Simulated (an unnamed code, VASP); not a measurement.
## Cross-check of Zn (Zinc) between VASP and the unnamed code

Aim: how closely do two programs agree when they are given the same cell, functional and k mesh? The cell is taken from a series of runs on this material, whose earlier steps may have relaxed, scaled, displaced or heated it; both programs get it as it stands.

Program: the unnamed code. Level of theory: plane waves, with VASP 6.6.1 beside it; LDA. Results are calculated unless marked as measured.

### Step 1. The starting structure

The structure is hexagonal, space group P6_3/mmc (No. 194). Conventional cell: a = 2.579 Å, b = 2.579 Å, c = 5.031 Å, α = 90.00°, β = 90.00°, γ = 120.00°. Zn has 6 Zn at 2.58 Å nearest.

As a file:

```cif
data_structure
_symmetry_space_group_name_H-M 'P6_3/mmc'
_symmetry_Int_Tables_number 194
_cell_length_a 2.5793
_cell_length_b 2.5793
_cell_length_c 5.0308
_cell_angle_alpha 90.000
_cell_angle_beta 90.000
_cell_angle_gamma 120.000
_cell_volume 28.99
loop_
_atom_site_label
_atom_site_type_symbol
_atom_site_symmetry_multiplicity
_atom_site_Wyckoff_symbol
_atom_site_fract_x
_atom_site_fract_y
_atom_site_fract_z
_atom_site_occupancy
Zn1 Zn 2 c 0.33333 0.66667 0.25000 1
```

### Step 2. VASP: zone-centre phonons, LDA

Second derivatives magnify differences that forces hide, and they need a tight electronic threshold.

Lines of VASP's logs that name or quote its potential files are left out.

INCAR reads:

```
SYSTEM = Zn
PREC = Accurate
ENCUT = 500
EDIFF = 1E-08
NELM = 120
ISMEAR = 1
SIGMA = 0.2
LREAL = .FALSE.
ALGO = Normal
GGA = CA
NBANDS = 18
LORBIT = 11
LWAVE = .FALSE.
LCHARG = .FALSE.
ISIF = 2
IBRION = 8
LASPH = .TRUE.
GGA_COMPAT = .FALSE.
KPAR = 2
```

POSCAR reads:

```
Zn
1.0
    2.5793436470      0.0000000000      0.0000000000
   -1.2896718235      2.2337771234      0.0000000000
    0.0000000000      0.0000000000      5.0308064868
Zn
2
Direct
    0.3333333333      0.6666666667      0.2500000000
    0.6666666667      0.3333333333      0.7500000000
```

KPOINTS reads:

```
Automatic mesh
0
Gamma
18 18 10
0 0 0
```

The projector-augmented-wave data sets are Zn (LDA family, release 64).

Launch:

```
$ mpirun -np 2 vasp_std
```

Numbers of over 12 decimals in the logs are rounded to 6 here.

Log:

```text
[banner, memory and clock lines left out]
running    2 mpi-ranks, on    1 nodes
 distrk:  each k-point on    1 cores,    2 groups
 distr:  one band on    1 cores,    1 groups

 POSCAR found type information on POSCAR Zn
 POSCAR found :  1 types and       2 ions
 LDA part: xc-table for (Slater(with rela. corr.)+CA(PZ))
 , standard interpolation
 POSCAR, INCAR and KPOINTS ok, starting setup
 FFT: planning ... GRIDC
 FFT: planning ... GRID_SOFT
 FFT: planning ... GRID
 WAVECAR not read
 entering main loop
       N       E                     dE             d eps       ncg     rms          rms(c)
DAV:   1     0.105273095389E+03    0.10527E+03   -0.12241E+04  8312   0.210E+03
DAV:   2     0.191579464180E+00   -0.10508E+03   -0.10232E+03  8026   0.296E+02
DAV:   3    -0.401089482824E+01   -0.42025E+01   -0.41871E+01  8984   0.676E+01
DAV:   4    -0.403293597754E+01   -0.22041E-01   -0.22036E-01  8912   0.498E+00
DAV:   5    -0.403296687150E+01   -0.30894E-04   -0.30894E-04  8676   0.166E-01    0.455E+00
DAV:   6    -0.376869133313E+01    0.26428E+00   -0.10554E+00  8690   0.224E+01    0.325E+00
DAV:   7    -0.374891523630E+01    0.19776E-01   -0.42954E-02 10196   0.365E+00    0.165E+00
DAV:   8    -0.373966959611E+01    0.92456E-02   -0.34289E-03 10704   0.799E-01    0.542E-02
DAV:   9    -0.373964047834E+01    0.29118E-04   -0.32945E-04 10002   0.219E-01    0.326E-02
DAV:  10    -0.373964375986E+01   -0.32815E-05   -0.22064E-05  8422   0.416E-02    0.295E-03
DAV:  11    -0.373964369261E+01    0.67248E-07   -0.71619E-07  8792   0.115E-02    0.220E-03
DAV:  12    -0.373964370016E+01   -0.75506E-08   -0.21059E-08  7312   0.177E-03
   1 F= -.37396437E+01 E0= -.37397891E+01  d E =0.436343E-03
 Linear response reoptimize wavefunctions to high precision
DAV:   1    -0.373964369143E+01    0.87298E-08   -0.42653E-08  8656   0.422E-03
DAV:   2    -0.373964369150E+01   -0.64119E-10   -0.71344E-10  5146   0.246E-04
 Linear response DOF=           2
 Linear response progress:
  Degree of freedom:   1/  2
       N       E                     dE             d eps       ncg     rms          rms(c)
RMM:   1    -0.200870832558E+00   -0.20087E+00   -0.62668E-03 47934   0.183E+00
RMM:   2    -0.200784001841E+00    0.86831E-04   -0.80645E-04 53398   0.274E-01    0.526E-02
RMM:   3    -0.200386064937E+00    0.39794E-03   -0.45614E-05 62427   0.524E-02    0.293E-02
RMM:   4    -0.199990098927E+00    0.39597E-03   -0.41490E-05 60975   0.493E-02    0.242E-03
RMM:   5    -0.199999786652E+00   -0.96877E-05   -0.55989E-07 64618   0.490E-03    0.123E-03
RMM:   6    -0.199998067018E+00    0.17196E-05   -0.42022E-08 64192   0.118E-03    0.133E-04
RMM:   7    -0.199998806689E+00   -0.73967E-06   -0.68181E-09 64613   0.376E-04    0.353E-05
RMM:   8    -0.199998285001E+00    0.52169E-06   -0.30004E-09 65492   0.129E-04    0.572E-06
RMM:   9    -0.199998183736E+00    0.10127E-06   -0.52700E-09 64621   0.780E-05    0.165E-06
RMM:  10    -0.199998206444E+00   -0.22708E-07   -0.30838E-09 53199   0.619E-05    0.399E-07
RMM:  11    -0.199998212195E+00   -0.57518E-08   -0.41833E-09 43390   0.586E-05    0.177E-07
 first order change of Fermi-energy  -0.12183E-04
 force on displaced ion       1 direction 1 :  -0.525   0.000   0.000
 Linear response progress:
  Degree of freedom:   2/  2
       N       E                     dE             d eps       ncg     rms          rms(c)
RMM:   1    -0.226631972563E+00   -0.22663E+00   -0.10011E-02 16555   0.206E+00
RMM:   2    -0.224201544339E+00    0.24304E-02   -0.14283E-03 16806   0.467E-01    0.476E-02
RMM:   3    -0.224154152774E+00    0.47392E-04   -0.32024E-05 21043   0.724E-02    0.278E-02
RMM:   4    -0.224087920056E+00    0.66233E-04   -0.44517E-05 20989   0.293E-02    0.437E-03
RMM:   5    -0.224082754800E+00    0.51653E-05   -0.14127E-05 21756   0.560E-03    0.133E-03
RMM:   6    -0.224084473307E+00   -0.17185E-05   -0.50910E-06 21620   0.166E-03    0.269E-04
RMM:   7    -0.224084805531E+00   -0.33222E-06   -0.15990E-06 20776   0.595E-04    0.795E-05
RMM:   8    -0.224084430101E+00    0.37543E-06   -0.65704E-07 21093   0.219E-04    0.338E-05
RMM:   9    -0.224083856459E+00    0.57364E-06   -0.30421E-07 21565   0.118E-04    0.409E-06
RMM:  10    -0.224083875419E+00   -0.18961E-07   -0.12616E-07 21250   0.750E-05    0.168E-06
RMM:  11    -0.224083862240E+00    0.13179E-07   -0.66861E-08 18393   0.656E-05    0.484E-07
RMM:  12    -0.224083859799E+00    0.24406E-08   -0.29454E-08 12889   0.624E-05    0.111E-07
 first order change of Fermi-energy   0.61090E-04
 force on displaced ion       1 direction 3 :  -0.000   0.000  -1.749
 Linear response finished
```

Hardware: 2 MPI ranks of Intel Xeon 6975P-C (Granite Rapids), shared host.

From OUTCAR (step 2):

```text
ion  position               nearest neighbor table
   1  0.333  0.667  0.250-   2 2.92   2 2.92   2 2.92   2 2.92   2 2.92   2 2.92
   2  0.667  0.333  0.750-   1 2.92   1 2.92   1 2.92   1 2.92   1 2.92   1 2.92

  LATTYP: Found a hexagonal cell.
 ALAT       =     2.5793436470
 C/A-ratio  =     1.9504211828

 Subroutine GETGRP returns: Found 24 space group operations
 (whereof 12 operations were pure point group operations)

The static configuration has the point symmetry D_3d.
 The point group associated with its full space group is D_6h.

 Found    222 irreducible k-points:

   k-points           NKPTS =    222   k-points in BZ     NKDIM =    222   number of bands    NBANDS=     18

   dimension x,y,z NGX =    20 NGY =   20 NGZ =   40
   dimension x,y,z NGXF=    40 NGYF=   40 NGZF=   80

   ENCUT  =  500.0 eV  36.75 Ry    6.06 a.u.   4.70  4.70  9.17*2*pi/ulx,y,z

   NELECT =      24.0000    total number of electrons

 k-points in reciprocal lattice and weights: Automatic mesh
   0.00000000  0.00000000  0.00000000       0.000
   0.05555556  0.00000000  0.00000000       0.002
   0.11111111  0.00000000  0.00000000       0.002
   0.16666667  0.00000000  0.00000000       0.002
   0.22222222  0.00000000  0.00000000       0.002
   0.27777778  0.00000000  0.00000000       0.002
   0.33333333  0.00000000  0.00000000       0.002
   0.38888889  0.00000000  0.00000000       0.002
   0.44444444  0.00000000  0.00000000       0.002
[...]
0.33333333  0.27777778  0.50000000       0.004
   0.33333333  0.33333333  0.50000000       0.001

 average (electrostatic) potential at core
       1 -37.8486       2 -37.8486

  Total       -0.6658207     -0.6658207     -0.7540854      0.0000000      0.0000000      0.0000000
  in kB      -36.8028312    -36.8028312    -41.6816064      0.0000000      0.0000000      0.0000000
  external PRESSURE =     -38.4290896 kB  Pullay stress =       0.0000000 kB

  energy-cutoff  :      500.00
  volume of cell :       28.99
      direct lattice vectors                 reciprocal lattice vectors
     2.579343647  0.000000000  0.000000000     0.387695529  0.223836118  0.000000000
    -1.289671823  2.233777123  0.000000000     0.000000000  0.447672236  0.000000000
     0.000000000  0.000000000  5.030806487     0.000000000  0.000000000  0.198775286

 POSITION                                       TOTAL-FORCE (eV/Angst)
 -----------------------------------------------------------------------------------
     -0.00000      1.48918      1.25770         0.000000      0.000000      0.000000
      1.28967      0.74459      3.77310        -0.000000      0.000000      0.000000
 -----------------------------------------------------------------------------------
    total drift:                               -0.000000      0.000000      0.000000

 Eigenvectors and eigenvalues of the dynamical matrix
 ----------------------------------------------------

   1 f  =    3.615400 THz    22.716227 2PiTHz  120.596755 cm-1    14.952085 meV
             X         Y         Z           dx          dy          dz
     -0.000000  1.489185  1.257702    -0.000000    0.000000    0.707107
      1.289672  0.744592  3.773105     0.000000    0.000000   -0.707107

   2 f  =    1.981067 THz    12.447412 2PiTHz   66.081285 cm-1     8.193031 meV
             X         Y         Z           dx          dy          dz
     -0.000000  1.489185  1.257702     0.000000    0.707107   -0.000000
      1.289672  0.744592  3.773105    -0.000000   -0.707107   -0.000000

   3 f  =    1.981067 THz    12.447412 2PiTHz   66.081285 cm-1     8.193031 meV
             X         Y         Z           dx          dy          dz
     -0.000000  1.489185  1.257702     0.707107    0.000000    0.000000
      1.289672  0.744592  3.773105    -0.707107    0.000000    0.000000

   4 f  =    0.000000 THz     0.000000 2PiTHz    0.000002 cm-1     0.000000 meV
             X         Y         Z           dx          dy          dz
     -0.000000  1.489185  1.257702    -0.000000    0.104378    0.699361
      1.289672  0.744592  3.773105     0.000000    0.104378    0.699361

   5 f  =    0.000000 THz     0.000000 2PiTHz    0.000000 cm-1     0.000000 meV
             X         Y         Z           dx          dy          dz
     -0.000000  1.489185  1.257702    -0.000000    0.699361   -0.104378
      1.289672  0.744592  3.773105     0.000000    0.699361   -0.104378

   6 f  =    0.000000 THz     0.000000 2PiTHz    0.000000 cm-1     0.000000 meV
             X         Y         Z           dx          dy          dz
     -0.000000  1.489185  1.257702     0.707107    0.000000   -0.000000
      1.289672  0.744592  3.773105     0.707107    0.000000    0.000000

 ELASTIC MODULI CONTR FROM IONIC RELAXATION (kBar)
 Direction    XX          YY          ZZ          XY          YZ          ZX
 --------------------------------------------------------------------------------
 XX          -7.0448      7.0448      0.0000     -0.0000      0.0000      0.0000
 YY           7.0448     -7.0448      0.0000      0.0000      0.0000      0.0000
 ZZ           0.0000      0.0000     -0.0000     -0.0000      0.0000      0.0000
 XY          -0.0000      0.0000     -0.0000     -7.0448      0.0000      0.0000
 YZ           0.0000      0.0000      0.0000      0.0000      0.0000      0.0000
 ZX           0.0000      0.0000      0.0000      0.0000      0.0000      0.0000
 --------------------------------------------------------------------------------
```

### Step 3. The unnamed code: zone-centre phonons, LDA

The unnamed code runs on its PAW soft_1 files.

The same cell, functional (in two slightly different forms), mesh and smearing now go to the unnamed code, which takes its cutoff from its data sets.

input.yaml reads:

```yaml
crystal:
  lattice:
    - [2.579343647, 0.0, 0.0]
    - [-1.2896718235, 2.2337771234, 0.0]
    - [0.0, 0.0, 5.0308064868]
  atoms:
    - { symbol: Zn, position: [0.3333333333, 0.6666666667, 0.25] }
    - { symbol: Zn, position: [0.6666666667, 0.3333333333, 0.75] }
kpoints:
  mp_grid: { grid: [18, 18, 10] }
hamiltonian:
  xc: lda
  pseudopotentials: { kind: paw, paw: { folder: soft_1 }, xc_functional: pbe }
scf:
  occupations: { method: methfessel_paxton, width: 0.2 }
output:
  eigenvalues: true
phonons:
  method: dfpt
```

Launch:

```
$ dft run input.yaml --threads 4 --pin off --max-ram 10240MiB --backend cpu --events-out ev --progress --plain --runs-dir out
```

Log:

```text
zone centre: on kpoints.mp_grid the ground state, and the responses unless they are solved on pairs of k-points, stand on 546 of the mesh's 3240 k-points, reduced under 4 symmetry operations, with k and −k counted as one. Each operation leaves every solved displacement unchanged or reverses it
Engine: dft, aarch64-unknown-linux-gnu
Pseudopotentials: kind: paw
Pseudopotential: Zn, paw, valence charge 12, recommended cutoff 420 eV (normal), soft_1/Zn.paw
Functional definition: SPW92
  exchange = slater_x
  correlation = pw_c
Crystal: 2 atoms, lattice volume = 28.986 Å³
Basis set: ecut = 420 eV, 599 PW (Γ), exchange–correlation on 36×36×72 points (8 copies of the dense FFT grid, shifted against one another)
Bands: 16, of which v1, the nominal top of the filled ones, is band 12 counted from 1 (11 counted from 0)
Symmetry: 24 space group operations
k-points: 546 of 3240 (irreducible under 4 space group operations, time reversal used)
Non-local potential: Zn, projectors of the file, l = 0: 2, l = 1: 2, l = 2: 3, l = 3: 1
PAW form: soft (Blöchl's): semilocal exchange-correlation on the pseudo side does not see the compensation charge
PAW frozen core: Zn, regenerated for the run's functional, and the local potential with it (the file was generated under x = pbe(κ = 0.804, μ = 0.219515), c = pbe(β = 0.066725))
PAW one-centre angular grid: Zn, 590 points (default); XC on 64 Gauss nodes
Initial density: superposition of atomic densities (chi_scale 0.1, normalization cell)
Initial wavefunctions: pseudopotential atomic-orbital guess
Functional: x = slater, c = lda
SCF iter   1: F=—  HF=-6492.804872 eV  |F-HF|=—  |Δ(HF+E_count)|=         —  Δρ=6.72e-2  dr2=9.55e-1  ethr=3.10e-3  ⟨swp⟩=5.8  Hψ=51423  notcnv=0
preconditioner: auto → none  [metal: Δε(μ)=0.016 eV  Ē_g=12.750 eV  σ=0.200 eV  W_gap=0.07  n_scr=4 (ndim 8)  ℏωp=33.8 eV  f_vac=0.000  D(μ)=0.23/eV (n_scr^D=0)  sad-step TF]
SCF iter   2: F=—  HF=-6492.564175 eV  |F-HF|=—  |Δ(HF+E_count)|=   2.41e-1  S|Δr|=    0.00e0  Δρ=2.30e-2  dr2=7.41e-2  ethr=3.10e-3  ⟨swp⟩=2.0  Hψ=21552  notcnv=0  defer=8
SCF iter   3: F=—  HF=-6492.509637 eV  |F-HF|=—  |Δ(HF+E_count)|=   5.45e-2  S|Δr|=    0.00e0  Δρ=1.01e-2  dr2=2.17e-2  ethr=3.09e-4  ⟨swp⟩=2.0  Hψ=19928  notcnv=0  defer=8
SCF iter   4: F=—  HF=-6492.506586 eV  |F-HF|=—  |Δ(HF+E_count)|=   3.05e-3  S|Δr|=    0.00e0  Δρ=4.95e-3  dr2=2.10e-3  ethr=9.04e-5  ⟨swp⟩=2.1  Hψ=14173  notcnv=0  defer=8
SCF iter   5: F=—  HF=-6492.507543 eV  |F-HF|=—  |Δ(HF+E_count)|=   9.57e-4  S|Δr|=    0.00e0  Δρ=6.26e-4  dr2=3.36e-5  ethr=8.77e-6  ⟨swp⟩=2.0  Hψ=15295  notcnv=0  defer=8
SCF iter   6: F=—  HF=-6492.507558 eV  |F-HF|=—  |Δ(HF+E_count)|=   1.49e-5  S|Δr|=    0.00e0  Δρ=7.59e-5  dr2=5.24e-7  ethr=1.40e-7  ⟨swp⟩=2.0  Hψ=15266  notcnv=0  defer=8
SCF iter   7: F=—  HF=-6492.507558 eV  |F-HF|=—  |Δ(HF+E_count)|=   1.73e-7  S|Δr|=    0.00e0  Δρ=3.87e-6  dr2=1.66e-9  ethr=2.18e-9  ⟨swp⟩=2.0  Hψ=15045  notcnv=0  defer=8
SCF iter   8: F=-6492.507558 eV  HF=-6492.507558 eV  |F-HF|=0.00e0  |Δ(HF+E_count)|=  4.80e-10  S|Δr|=    0.00e0  Δρ=1.71e-7  dr2=2.58e-12  ethr=1.00e-12  ⟨swp⟩=5.6  Hψ=53697  notcnv=0
SCF 1 converged in 8 iterations: F = -6492.507558 eV  dr2 = 2.58e-12
  greatest PAW one-centre occupation: 0.982 electrons in one spin orbital (limit 2), on the Zn atom at site 1 (counted from 0), in its partial waves of l = 2
DFPT response loops at Γ: preconditioner auto → Kerker (q_TF=auto, 2.644 Å⁻¹) (partly filled bands, converged f_vac=0.000); β = 1.00, the filter's whole step (`scf.mixing.beta` (0.50) is not read by the response loops under this deck's `scf.mixing.preconditioner`; to damp them name `kerker` or `kerker_dos`, under which they read `scf.mixing.beta`, and type it under 1.00, their step now; both keys bind the ground state too); Broyden in place of MSR1
SCF converged after 8 iterations
Stability not checked: this state was not tested for a lower state beside it, because cold or Methfessel-Paxton smearing, or corrected tetrahedra, fill the levels in a way that the test cannot read (fill_not_monotonic; see scf.lower_state_search)
Free energy (F): -6492.507558 eV
Harris-Foulkes:  -6492.507558 eV  (|F-HF|=0.00e0)
Internal energy: -6492.508010 eV  (E = F + TS)
E sigma→0 (E₀):  -6492.507671 eV
Entropy (-TS):   0.000452 eV (0.226 meV/atom)
Fermi energy:    11.222633 eV
--- Per-component energies (eV) ---
  E_band       = 99.113638
  E_kinetic    = 297.648460
  E_local      = -3475.461543  (includes V_loc(G=0)·N_el)
  E_nonlocal   = 1637.149150
  E_hartree    = 1291.294688
  E_xc         = -157.112889
  E_vxc        = -105.313089  (∫ρ·V_xc dr)
  E_paw        = -3645.882899  (= ΣΔE_a)
  E_vpaw       = -837.498200  (= ΣTr[D̂ρ^β])
  E_aug_tail   = -0.000493  (compensation charges beyond the density's cutoff)
  E_ewald      = -2443.256771
  E_core_change = 3.114287  (= ΣΔE_core)
  E_smearing   = 0.000452  (= −TS)
  E_closure    = -0.000000  (closes the sum)
  Σ components = -6492.507558   (vs F -6492.507558, Δ=0.00e0)
--- Band table (eV; the first three rows and the last of 546) ---
  k-point 0: bands = [... 8 lower, 3.9281, 4.1072, 4.1072, 7.2618, 7.7082, 23.5538, 27.5883, 30.2154]
  k-point 1: bands = [... 8 lower, 3.9337, 4.1038, 4.1038, 6.3011, 8.8000, 22.5668, 28.6466, 30.2732]
  k-point 2: bands = [... 8 lower, 3.9494, 4.0936, 4.0936, 5.2944, 10.2059, 20.7499, 30.4438, 30.4438]
  k-point 545: bands = [... 8 lower, 4.1484, 4.1484, 8.6002, 8.6002, 15.6369, 15.6369, 17.2729, 17.2729]
--- Phonons (Γ-DFPT): 2 representative perturbations + reference, on 546 of 3240 k-points (Σ response iterations 7) ---
  k mesh reduced under 4 symmetry operations, with k and −k counted as one. Each operation leaves every solved displacement unchanged or reverses it
  ASR residual: 2.765e-5 → 0.000e0 eV/Å²; symmetrization residual: 2.279e-13 eV/Å²
  ASR residual per site (eV/Å²): 2.76e-5 2.76e-5
  Γ frequencies (cm⁻¹): 0.00 0.00 0.00 64.35 64.35 113.92
  non-analytic LO–TO correction: not included (Born effective charges unavailable; polar crystals: no LO–TO splitting at Γ)
```

Wall time 19 s (4 threads of Arm Neoverse V1, shared host); peak memory 1.1 GiB.

### Step 4. Side by side

Known differences besides the potentials themselves: the two LDA forms differ slightly; the cutoff is 420 eV in the unnamed code and 500 eV in VASP; VASP's log shows a relativistic correction to its local exchange, the unnamed code's none. Total energies have different zeros and are not compared.

The two programs side by side:

| quantity | unnamed code | VASP | difference |
| --- | --- | --- | --- |
| optical mode 1 to 2 (cm⁻¹) | 64.3 | 66.1 | -2.62 % |
| optical mode 3 (cm⁻¹) | 113.9 | 120.6 | -5.54 % |

Modes are paired by rising frequency, not by their patterns, so a pair may set unlike modes beside each other; they are those without the splitting of longitudinal modes.

### Step 5. Results

| Item | Value |
| --- | --- |
| r.m.s. difference of the optical zone-centre modes, each program's sorted by frequency (zone-centre phonons, LDA) | 4.1 cm⁻¹ |
| difference in optical mode 3 (zone-centre phonons, LDA) | -5.5 % |

What this shows: The r.m.s. difference of the optical zone-centre modes, each program's sorted by frequency is 4.1 cm⁻¹ (zone-centre phonons, LDA). Among the rows given in per cent, the largest difference of the zone-centre phonons, LDA pair is in optical mode 3, -5.5 %. How closely two codes agree says nothing of how well the functional describes the real material.

[Lines on the potential files, build, host, timing and source positions are cut from VASP's logs without a mark.]

[Logs are printed without paths, hosts, clocks, repeated set-up lines and the standing remarks that a program may print on its own settings, such as how far it seeks lower states.]

[Hosts, paths, dates, database ids (printed as entryN), source tags and the programs' standing remarks are cut or masked in the printed files.]

[VASP runs that did not converge can be left out without a line of their own.]
